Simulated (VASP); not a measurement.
# GaCu3 (Pm-3m) in VASP: further runs, part 3 of 3

VASP 6.6.1. The steps go on from the part before.

### Step 6. Single point, r2SCAN (12.50 Å³/atom)

This run uses another cell than the first one, of 12.50 Å³/atom.

Input file POSCAR:

```
GaCu3
1.0
    3.6839135467      0.0000000000      0.0000000000
    0.0000000000      3.6839135467      0.0000000000
    0.0000000000      0.0000000000      3.6839135467
Ga Cu
1 3
Direct
    0.0000000000      0.0000000000      0.0000000000
    0.5000000000      0.0000000000      0.5000000000
    0.5000000000      0.5000000000      0.0000000000
    0.0000000000      0.5000000000      0.5000000000
```

Input file INCAR.step1:

```
SYSTEM = GaCu3
ALGO = Normal ; EDIFF = 1E-4
ENCUT = 520 ; GGA = PE
ISMEAR = 0 ; LASPH = .TRUE.
LCHARG = .FALSE. ; LREAL = .FALSE.
LWAVE = .TRUE. ; NBANDS = 31
NELM = 100 ; PREC = Accurate
SIGMA = 0.1
```

Input file INCAR.step2:

```
SYSTEM = GaCu3
ALGO = Normal ; EDIFF = 1E-7
ENCUT = 520 ; ISIF = 2
ISMEAR = 0 ; ISTART = 1
LASPH = .TRUE. ; LCHARG = .TRUE.
LELF = .TRUE. ; LMIXTAU = .TRUE.
LREAL = .FALSE. ; LVHAR = .TRUE.
LWAVE = .FALSE. ; METAGGA = R2SCAN
NBANDS = 31 ; NELM = 100
PREC = Accurate ; SIGMA = 0.1
```

Input file KPOINTS:

```
k-points
0
G
  12 12 12
  0 0 0
```

Potentials or basis: VASP PAW PBE potentials, release 64 (Ga_d, Cu).

Command:

```bash
$ cat potpaw_PBE.64/Ga_d/POTCAR potpaw_PBE.64/Cu/POTCAR > POTCAR
$ cp INCAR.step1 INCAR
$ mpirun -np 1 vasp_std > vasp.out
$ cp INCAR.step2 INCAR
$ mpirun -np 1 vasp_std > vasp.out
```

OUTCAR:

```text
SYSTEM = GaCu3
   EDIFF = 1E-7
   ENCUT = 520
   ISIF = 2
   ISMEAR = 0
   ISTART = 1
   LASPH = .TRUE.
   LREAL = .FALSE.
   METAGGA = R2SCAN
   NELM = 100
   PREC = Accurate

 ion  position               nearest neighbor table
   1  0.000  0.000  0.000-   2 2.60   3 2.60   4 2.60   2 2.60   4 2.60   3 2.60   4 2.60   4 2.60
                             2 2.60   3 2.60   2 2.60   3 2.60
   2  0.500  0.000  0.500-   1 2.60   3 2.60   4 2.60   1 2.60   3 2.60   3 2.60   4 2.60   3 2.60
                             1 2.60   4 2.60   1 2.60   4 2.60
   3  0.500  0.500  0.000-   1 2.60   2 2.60   4 2.60   2 2.60   4 2.60   1 2.60   2 2.60   2 2.60
                             1 2.60   4 2.60   4 2.60   1 2.60
   4  0.000  0.500  0.500-   1 2.60   2 2.60   3 2.60   1 2.60   3 2.60   1 2.60   2 2.60   1 2.60
                             2 2.60   3 2.60   3 2.60   2 2.60

  LATTYP: Found a simple cubic cell.
 ALAT       =     3.6839135467

  Lattice vectors:

 A1 = (   3.6839135467,   0.0000000000,   0.0000000000)
 A2 = (   0.0000000000,   3.6839135467,   0.0000000000)
 A3 = (   0.0000000000,   0.0000000000,   3.6839135467)

Analysis of symmetry for initial positions (statically):
=====================================================================
 Subroutine PRICEL returns:
 Original cell was already a primitive cell.

 Routine SETGRP: Setting up the symmetry group for a
 simple cubic supercell.

 Subroutine GETGRP returns: Found 48 space group operations
 (whereof 48 operations were pure point group operations)
 out of a pool of 48 trial point group operations.

The static configuration has the point symmetry O_h .

Analysis of symmetry for dynamics (positions and initial velocities):
=====================================================================
 Subroutine PRICEL returns:
 Original cell was already a primitive cell.

 Routine SETGRP: Setting up the symmetry group for a
 simple cubic supercell.

 Subroutine GETGRP returns: Found 48 space group operations
 (whereof 48 operations were pure point group operations)
 out of a pool of 48 trial point group operations.

The dynamic configuration has the point symmetry O_h .

 Subroutine INISYM returns: Found 48 space group operations
 (whereof 48 operations are pure point group operations),
 and found     1 'primitive' translations

----------------------------------------------------------------------------------------

                                     Primitive cell

  volume of cell :      49.9952

  direct lattice vectors                    reciprocal lattice vectors
     3.683913547  0.000000000  0.000000000     0.271450453  0.000000000  0.000000000
     0.000000000  3.683913547  0.000000000     0.000000000  0.271450453  0.000000000
     0.000000000  0.000000000  3.683913547     0.000000000  0.000000000  0.271450453

  length of vectors
     3.683913547  3.683913547  3.683913547     0.271450453  0.271450453  0.271450453

  position of ions in fractional coordinates (direct lattice)
     0.000000000  0.000000000  0.000000000
     0.500000000  0.000000000  0.500000000
     0.500000000  0.500000000  0.000000000
     0.000000000  0.500000000  0.500000000

  ion indices of the primitive-cell ions
   primitive index   ion index
                 1           1
                 2           2
                 3           3
                 4           4

----------------------------------------------------------------------------------------

 KPOINTS: k-points

Automatic generation of k-mesh.
 Grid dimensions read from file:
 generate k-points for:   12   12   12

 Generating k-lattice:

  Cartesian coordinates                     Fractional coordinates (reciprocal lattice)
     0.022620871  0.000000000  0.000000000     0.083333333  0.000000000  0.000000000
     0.000000000  0.022620871  0.000000000     0.000000000  0.083333333  0.000000000
     0.000000000  0.000000000  0.022620871     0.000000000  0.000000000  0.083333333

  Length of vectors
     0.022620871  0.022620871  0.022620871

  Shift w.r.t. Gamma in fractional coordinates (k-lattice)
     0.000000000  0.000000000  0.000000000

 Subroutine IBZKPT returns following result:
 ===========================================

 Found     84 irreducible k-points:

 Following reciprocal coordinates:
            Coordinates               Weight
  0.000000  0.000000  0.000000      1.000000
  0.083333  0.000000  0.000000      6.000000
  0.166667  0.000000  0.000000      6.000000
  0.250000  0.000000  0.000000      6.000000
  0.333333  0.000000  0.000000      6.000000
  0.416667  0.000000  0.000000      6.000000
[... 16 lines left out ...]
  0.333333  0.333333  0.000000     12.000000
  0.416667  0.333333  0.000000     24.000000
 [... further k-points ...]
   k-points           NKPTS =     84   k-points in BZ     NKDIM =     84   number of bands    NBANDS=     31
   number of dos      NEDOS =    301   number of ions     NIONS =      4
   total plane-waves  NPLWV =  21952
   dimension x,y,z NGX =    28 NGY =   28 NGZ =   28
   dimension x,y,z NGXF=    56 NGYF=   56 NGZF=   56
   ions per type =               1   3
   NGX,Y,Z   is equivalent  to a cutoff of  12.64, 12.64, 12.64 a.u.
   NGXF,Y,Z  is equivalent  to a cutoff of  25.27, 25.27, 25.27 a.u.
 SYSTEM =  GaCu3
   PREC   = accura    normal or accurate (medium, high low for compatibility)
   ISTART =      1    job   : 0-new  1-cont  2-samecut
   ICHARG =      0    charge: 1-file 2-atom 10-const
   ISPIN  =      1    spin polarized calculation?
   LNONCOLLINEAR =      F non collinear calculations
   LSORBIT =      F    spin-orbit coupling
   LASPH  =      T    aspherical Exc in radial PAW
   ENCUT  =  520.0 eV  38.22 Ry    6.18 a.u.   6.85  6.85  6.85*2*pi/ulx,y,z
   NELM   =    100;   NELMIN=  2; NELMDL=  0     # of ELM steps
   EDIFF  = 0.1E-06   stopping-criterion for ELM
   LREAL  =      F    real-space projection
   EDIFFG = 0.1E-05   stopping-criterion for IOM
   NSW    =      0    number of steps for IOM
   IBRION =     -1    ionic relax: 0-MD 1-quasi-New 2-CG
   NFREE  =      0    steps in history (QN), initial steepest desc. (CG)
   ISIF   =      2    stress and relaxation
   ISYM   =      2    0-nonsym 1-usesym 2-fastsym
   POTIM  = 0.5000    time-step for ionic-motion
   TEBEG  =    0.0;   TEEND  =   0.0 temperature during run
   PSTRESS=    0.0 pullay stress
   NELECT =      46.0000    total number of electrons
   NUPDOWN=      -1.0000    fix difference up-down
   EMIN   =  10.00;   EMAX   =-10.00  energy-range for DOS
   EFERMI =   0.00;   METHOD = LEGACY
   ISMEAR =     0;   SIGMA  =   0.10  broadening in eV -4-tet -1-fermi 0-gaus
   EFERMI_NEDOS =   21; number of points for ismear=-14 and -15
   IALGO  =     38    algorithm
   IMIX   =      4    mixing-type and parameters
     AMIX     =   0.40;   BMIX     =  1.00
     AMIX_MAG =   1.60;   BMIX_MAG =  1.00
  volume/ion in A,a.u.               =      12.50        84.35
  Fermi-wavevector in a.u.,A,eV,Ry     =   1.592275  3.008963 34.495380  2.535339
  Thomas-Fermi vector in A             =   2.690685
   LORBIT       =      0    0 simple, 1 ext, 2 COOP (PROOUT), +10 PAW based schemes
   METAGGA = R2SCAN    functional components
   LHFCALC =     F    Hartree Fock is set to
   AEXX    =    0.0000 exact exchange contribution
   IVDW    =     0    specifies the selected vdW correction
   LEPSILON=     F    determine dielectric tensor
   LRPA    =     F    only Hartree local field effects (RPA)
 non-spin polarized calculation
 Gauss-broadening in eV      SIGMA  =   0.10
  energy-cutoff  :      520.00
  volume of cell :       50.00
 maximum number of plane-waves:      1376
 NGX is ok and might be reduce to    28
   NGX = 13   NGY = 13   NGZ = 13

 number of electron      46.0000091 magnetization

 Free energy of the ion-electron system (eV)
  ---------------------------------------------------
  ext. energy  EPLUGINS =         0.00000000
  ---------------------------------------------------
  free energy    TOTEN  =       -44.29708559 eV

  energy without entropy =      -44.29140842  energy(sigma->0) =      -44.29424701

 E-fermi :   7.7011     XC(G=0): -13.7965

 val. band max:        7.6927082201   @ k =   0.1667   0.0833   0.0833
 cond. band min:       7.7284609723   @ k =   0.2500   0.1667   0.1667
 fundamental gap:      0.0357527522
 Fermi energy:         7.7011407302

 k-point     1 :       0.0000    0.0000    0.0000
  band No.  band energies     occupation
      1      -7.7851      2.00000
      2      -7.7851      2.00000
      3      -7.7368      2.00000
      4      -7.7368      2.00000
      5      -7.7368      2.00000
      6      -3.6499      2.00000
[... 805 lines left out ...]
     30      17.8566      0.00000
     31      19.2507      0.00000

 [... further k-points ...]
[... 5 lines left out ...]
  --------------------------------------------------------------------------------------
  -------------------------------------------------------------------------------------
  Total       -1.1148219     -1.1148219     -1.1148219      0.0000000     -0.0000000      0.0000000
  in kB      -35.7262788    -35.7262788    -35.7262788      0.0000000     -0.0000000      0.0000000
  external PRESSURE =     -35.7262788 kB  Pullay stress =       0.0000000 kB

 VOLUME and BASIS-vectors are now :
 -----------------------------------------------------------------------------
  energy-cutoff  :      520.00
  volume of cell :       50.00
      direct lattice vectors                 reciprocal lattice vectors
     3.683913547  0.000000000  0.000000000     0.271450453  0.000000000  0.000000000
     0.000000000  3.683913547  0.000000000     0.000000000  0.271450453  0.000000000
     0.000000000  0.000000000  3.683913547     0.000000000  0.000000000  0.271450453

 POSITION                                       TOTAL-FORCE (eV/Angst)
 -----------------------------------------------------------------------------------
      0.00000      0.00000      0.00000         0.000000      0.000000      0.000000
      1.84196      0.00000      1.84196         0.000000      0.000000      0.000000
      1.84196      1.84196      0.00000         0.000000      0.000000      0.000000
      0.00000      1.84196      1.84196         0.000000      0.000000      0.000000
 -----------------------------------------------------------------------------------
    total drift:                                0.000000      0.000000      0.000000

  FREE ENERGIE OF THE ION-ELECTRON SYSTEM (eV)
  ---------------------------------------------------
  free  energy   TOTEN  =       -44.2970855909 eV

  energy  without entropy=      -44.2914084220  energy(sigma->0) =      -44.29424701
```

It took 4.9 min on 1 thread of Intel Xeon Platinum 8488C (Sapphire Rapids), shared host; peak memory 0.24 GiB.

Results:

```
Free energy            : -44.2971 eV
Pressure               : -3.6 GPa
Band gap on the k mesh : zero (bands 23 and 24 overlap by 5.35 eV)
```

Caveat: the cell stands under tension; the PAW data sets were made with another functional, which shifts forces and pressure a little.

### Step 7. The runs side by side

| cell | gap on the mesh (eV) | pressure (GPa) |
| --- | --- | --- |
| a = 3.573 Å, 4 atoms | none | 11.2 |
| a = 3.611 Å, 4 atoms | none | 5.4 |
| a = 3.648 Å, 4 atoms | none | 0.5 |
| a = 3.684 Å, 4 atoms | none | -3.6 |

Alike in all rows: task single point; level r2SCAN; potentials or basis VASP PAW PBE potentials, release 64 (Ga_d, Cu); no spin polarisation; k mesh 12 × 12 × 12; cutoff (eV) 520; smearing gaussian 0.1 eV.

Caveats: the PAW data sets were made with another functional, which shifts forces and pressure a little; the cell stands under pressure (at least some runs); the cell stands under tension (at least some runs).

Absolute energies hang on the potentials; compare differences alone.

The gap in the log of VASP goes by the Fermi energy; the results here count the filled bands.